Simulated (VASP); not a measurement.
# CoOs (P-6m2) in VASP: notebook, part 2 of 2

VASP 6.6.1.

## 4. Single point, PBEsol, collinear spin, ferromagnetic start (12.21 Å³/atom)

This run uses another cell than the first one, of 12.21 Å³/atom.

INCAR

```
PREC = Accurate
ENCUT = 520
EDIFF = 1E-6
ISMEAR = -1
SIGMA = 0.1
LREAL = F
LASPH = T
NELM = 150
ALGO = Normal
ISIF = 2
LWAVE = F
LCHARG = F
ISPIN = 2
MAGMOM = 2 0
LORBIT = 11
LMAXMIX = 4
GGA = PS
NBANDS = 20
```

KPOINTS

```
regular mesh
0
Gamma
  14 14 8
```

POSCAR

```
CoOs
1.0
    2.6351711536      0.0000000000      0.0000000000
   -1.3175855768      2.2821251624      0.0000000000
    0.0000000000      0.0000000000      4.0609210312
Co Os
1 1
Direct
    0.6666666667      0.3333333333      0.5000000000
    0.3333333333      0.6666666667      0.0000000000
```

Started as:

```console
> cat potpaw_PBE.64/Co/POTCAR potpaw_PBE.64/Os/POTCAR > POTCAR
> mpirun -np 1 vasp_std > vasp.out
```

Wall time 89 s (1 thread of Oxide Virtual Turin-like, shared host); peak memory 0.18 GiB.

Results (log left out):

* Free energy: -19.7538 eV
* Pressure: -0.2 GPa
* Net moment: 0.63 μB per cell
* Site moments: Co +0.64; Os -0.01 μB
* Valence electrons inside the program's atomic spheres: Co 8.37; Os 7.56

Stress tensor (GPa, compression positive):
```
 0.11  0.00  0.00
 0.00  0.11  0.00
 0.00  0.00 -0.86
```

Levels at points of the mesh, in eV from the Fermi level:
Spin up:
```tsv
k point	band 6	band 7	band 8	band 9	band 10	band 11	band 12	band 13
(0.00, 0.00, 0.00)	-1.89	-1.89	-1.76	-1.76	0.32	1.19	1.19	9.05
(0.50, 0.00, 0.00)	-2.14	-1.77	-0.48	1.34	1.88	3.13	6.19	9.85
(0.00, 0.00, 0.50)	-2.68	-2.39	-2.39	-0.63	-0.63	1.10	1.10	13.92
(0.50, 0.00, 0.50)	-1.00	-0.93	-0.30	0.23	1.54	2.62	3.15	8.83
```
Spin down:
```
           k point  band 4  band 5  band 6  band 7  band 8  band 9  band 10  band 11  band 12  band 13
(0.00, 0.00, 0.00)   -2.76   -1.66   -1.35   -1.35   -1.25   -1.25     0.32     1.30     1.30     9.23
(0.50, 0.00, 0.00)   -2.70   -2.55   -1.77   -1.21    0.28    1.59     2.36     3.15     6.23     9.97
(0.00, 0.00, 0.50)   -3.11   -3.11   -2.02   -1.84   -1.84   -0.17    -0.17     1.22     1.22    14.07
(0.50, 0.00, 0.50)   -2.82   -1.14   -0.86   -0.50    0.30    0.37     1.83     2.80     3.17     9.00
```

Caveat: the PAW data sets were made with another functional, which shifts forces and pressure a little; spin-orbit coupling is left out, which moves the levels of the heavy elements.

## 5. Single point, PBEsol, collinear spin, ferromagnetic start

This run uses another cell than the first one, of 12.72 Å³/atom.

Edit INCAR of step 4 so:

```diff
@@ -11,3 +11,3 @@
 LWAVE = F
-LCHARG = F
+LCHARG = T
 ISPIN = 2
@@ -17,2 +17,4 @@
 GGA = PS
+LELF = T
+LVHAR = T
 NBANDS = 20
```

KPOINTS

```
Automatic mesh
0
Gamma
  14 14 8
```

POSCAR

```
CoOs
1.0
    2.6712738749      0.0000000000      0.0000000000
   -1.3356369374      2.3133910361      0.0000000000
    0.0000000000      0.0000000000      4.1165570000
Co Os
1 1
Direct
    0.6666666667      0.3333333333      0.5000000000
    0.3333333333      0.6666666667      0.0000000000
```

Potentials or basis: VASP PAW PBE potentials, release 64 (Co, Os).

Started as:

```console
> cat potpaw_PBE.64/Co/POTCAR potpaw_PBE.64/Os/POTCAR > POTCAR
> mpirun -np 1 vasp_std > vasp.out
```

OUTCAR:

```text
PREC = Accurate
   ENCUT = 520
   EDIFF = 1E-6
   ISMEAR = -1
   LREAL = F
   LASPH = T
   NELM = 150
   ISIF = 2
   ISPIN = 2
   LORBIT = 11
   GGA = PS

 ion  position               nearest neighbor table
   1  0.667  0.333  0.500-   2 2.57   2 2.57   2 2.57   2 2.57   2 2.57   2 2.57
   2  0.333  0.667  0.000-   1 2.57   1 2.57   1 2.57   1 2.57   1 2.57   1 2.57

  LATTYP: Found a hexagonal cell.
 ALAT       =     2.6712738749
 C/A-ratio  =     1.5410464044

  Lattice vectors:

 A1 = (   2.6712738749,   0.0000000000,   0.0000000000)
[... 1318 lines left out ...]
  external PRESSURE =    -127.7477174 kB  Pullay stress =       0.0000000 kB

 VOLUME and BASIS-vectors are now :
 -----------------------------------------------------------------------------
  energy-cutoff  :      520.00
  volume of cell :       25.44
      direct lattice vectors                 reciprocal lattice vectors
     2.671273875  0.000000000  0.000000000     0.374353229  0.216132937  0.000000000
    -1.335636937  2.313391036  0.000000000     0.000000000  0.432265875  0.000000000
     0.000000000  0.000000000  4.116557000     0.000000000  0.000000000  0.242921451

 POSITION                                       TOTAL-FORCE (eV/Angst)
 -----------------------------------------------------------------------------------
      1.33564      0.77113      2.05828         0.000000      0.000000      0.000000
     -0.00000      1.54226      0.00000        -0.000000      0.000000      0.000000
 -----------------------------------------------------------------------------------
    total drift:                               -0.000000      0.000000      0.000000

  FREE ENERGIE OF THE ION-ELECTRON SYSTEM (eV)
  ---------------------------------------------------
  free  energy   TOTEN  =       -19.7099026461 eV

  energy  without entropy=      -19.6333728162  energy(sigma->0) =      -19.67163773

 total charge

# of ion       s       p       d       tot
------------------------------------------
    1        0.452   0.531   7.288   8.271
    2        0.689   0.744   5.988   7.421
--------------------------------------------------
tot          1.141   1.275  13.275  15.691

 magnetization (x)

# of ion       s       p       d       tot
------------------------------------------
    1       -0.001  -0.006   0.804   0.797
    2       -0.003  -0.015  -0.002  -0.020
--------------------------------------------------
tot         -0.004  -0.022   0.802   0.777
```

OSZICAR:

```text
N       E                     dE             d eps       ncg     rms          rms(c)
DAV:   1     0.929357322112E+02    0.92936E+02   -0.72907E+03  9760   0.962E+02
DAV:   2    -0.166345152393E+02   -0.10957E+03   -0.94957E+02  9704   0.238E+02
DAV:   3    -0.219575032209E+02   -0.53230E+01   -0.51127E+01 11084   0.564E+01
DAV:   4    -0.220145841416E+02   -0.57081E-01   -0.57025E-01 10968   0.533E+00
DAV:   5    -0.220158550043E+02   -0.12709E-02   -0.12708E-02 10980   0.830E-01    0.210E+01
DAV:   6    -0.290175037531E+02   -0.70016E+01   -0.21590E+01 11068   0.972E+01    0.299E+01
DAV:   7    -0.198416373075E+02    0.91759E+01   -0.56517E+00 12516   0.680E+01    0.466E+00
DAV:   8    -0.198045861848E+02    0.37051E-01   -0.58036E-01 14236   0.834E+00    0.331E+00
DAV:   9    -0.197160873736E+02    0.88499E-01   -0.12177E-01 14096   0.586E+00    0.966E-01
DAV:  10    -0.197106617363E+02    0.54256E-02   -0.54443E-03 10684   0.690E-01    0.397E-01
DAV:  11    -0.197099660357E+02    0.69570E-03   -0.79949E-04 14292   0.519E-01    0.225E-01
DAV:  12    -0.197099572211E+02    0.88146E-05   -0.93602E-05 12456   0.973E-02    0.122E-01
DAV:  13    -0.197099024435E+02    0.54778E-04   -0.72638E-05 12948   0.134E-01    0.288E-02
DAV:  14    -0.197099026461E+02   -0.20261E-06   -0.73408E-06 12504   0.274E-02
   1 F= -.19709903E+02 E0= -.19671638E+02  d E =-.765298E-01  mag=     0.7707
```

Run time: 99 s. Hardware: 1 thread of Oxide Virtual Turin-like, shared host; peak memory 0.19 GiB.

Results:

```
Free energy                                           : -19.7099 eV
Pressure                                              : -12.8 GPa
Net moment                                            : 0.77 μB per cell
Site moments                                          : Co +0.80; Os -0.02 μB
Valence electrons inside the program's atomic spheres : Co 8.27; Os 7.42
```

Stress tensor (GPa, compression positive):
```
-12.70   0.00   0.00
  0.00 -12.70   0.00
  0.00   0.00 -12.93
```

Levels at points of the mesh, in eV from the Fermi level:
Spin up:
```
           k point  band 5  band 6  band 7  band 8  band 9  band 10  band 11  band 12  band 13  band 14
(0.00, 0.00, 0.00)   -2.22   -1.87   -1.87   -1.74   -1.74     0.34     1.10     1.10     8.59    15.51
(0.50, 0.00, 0.00)   -2.64   -2.09   -1.75   -0.58    1.21     1.70     2.93     5.87     9.52     9.69
(0.00, 0.00, 0.50)   -3.04   -2.63   -2.34   -2.34   -0.67    -0.67     1.01     1.01    13.65    15.25
(0.50, 0.00, 0.50)   -1.65   -1.01   -0.91   -0.37    0.19     1.47     2.45     2.95     8.43     8.94
```
Spin down:
```
           k point  band 6  band 7  band 8  band 9  band 10  band 11
(0.00, 0.00, 0.00)   -1.22   -1.22   -1.10   -1.10     0.33     1.23
(0.50, 0.00, 0.00)   -1.63   -1.07    0.35    1.52     2.28     2.95
(0.00, 0.00, 0.50)   -1.81   -1.67   -1.67   -0.10    -0.10     1.15
(0.50, 0.00, 0.50)   -0.81   -0.40    0.28    0.43     1.81     2.67
```

Caveat: the cell stands under tension; the PAW data sets were made with another functional, which shifts forces and pressure a little; spin-orbit coupling is left out, which moves the levels of the heavy elements.

## 6. The runs side by side

```tsv
cell	gap on the mesh (eV)	pressure (GPa)	moment (μB)
a = 2.598, b = 2.598, c = 4.004 Å, angles 90.0, 90.0, 120.0°, 2 atoms	none	15.3	0.43
a = 2.635, b = 2.635, c = 4.061 Å, angles 90.0, 90.0, 120.0°, 2 atoms	none	-0.2	0.63
a = 2.671, b = 2.671, c = 4.117 Å, angles 90.0, 90.0, 120.0°, 2 atoms	none	-12.8	0.77
```

Alike in all rows: task single point; level PBEsol; potentials or basis VASP PAW PBE potentials, release 64 (Co, Os); spin collinear, ferromagnetic start; k mesh 14 × 14 × 8; cutoff (eV) 520; smearing fermi-dirac 0.1 eV.

Caveats: the PAW data sets were made with another functional, which shifts forces and pressure a little; spin-orbit coupling is left out, which moves the levels of the heavy elements; the cell stands under pressure (at least some runs); the cell stands under tension (at least some runs).

Absolute energies hang on the potentials; compare differences alone.
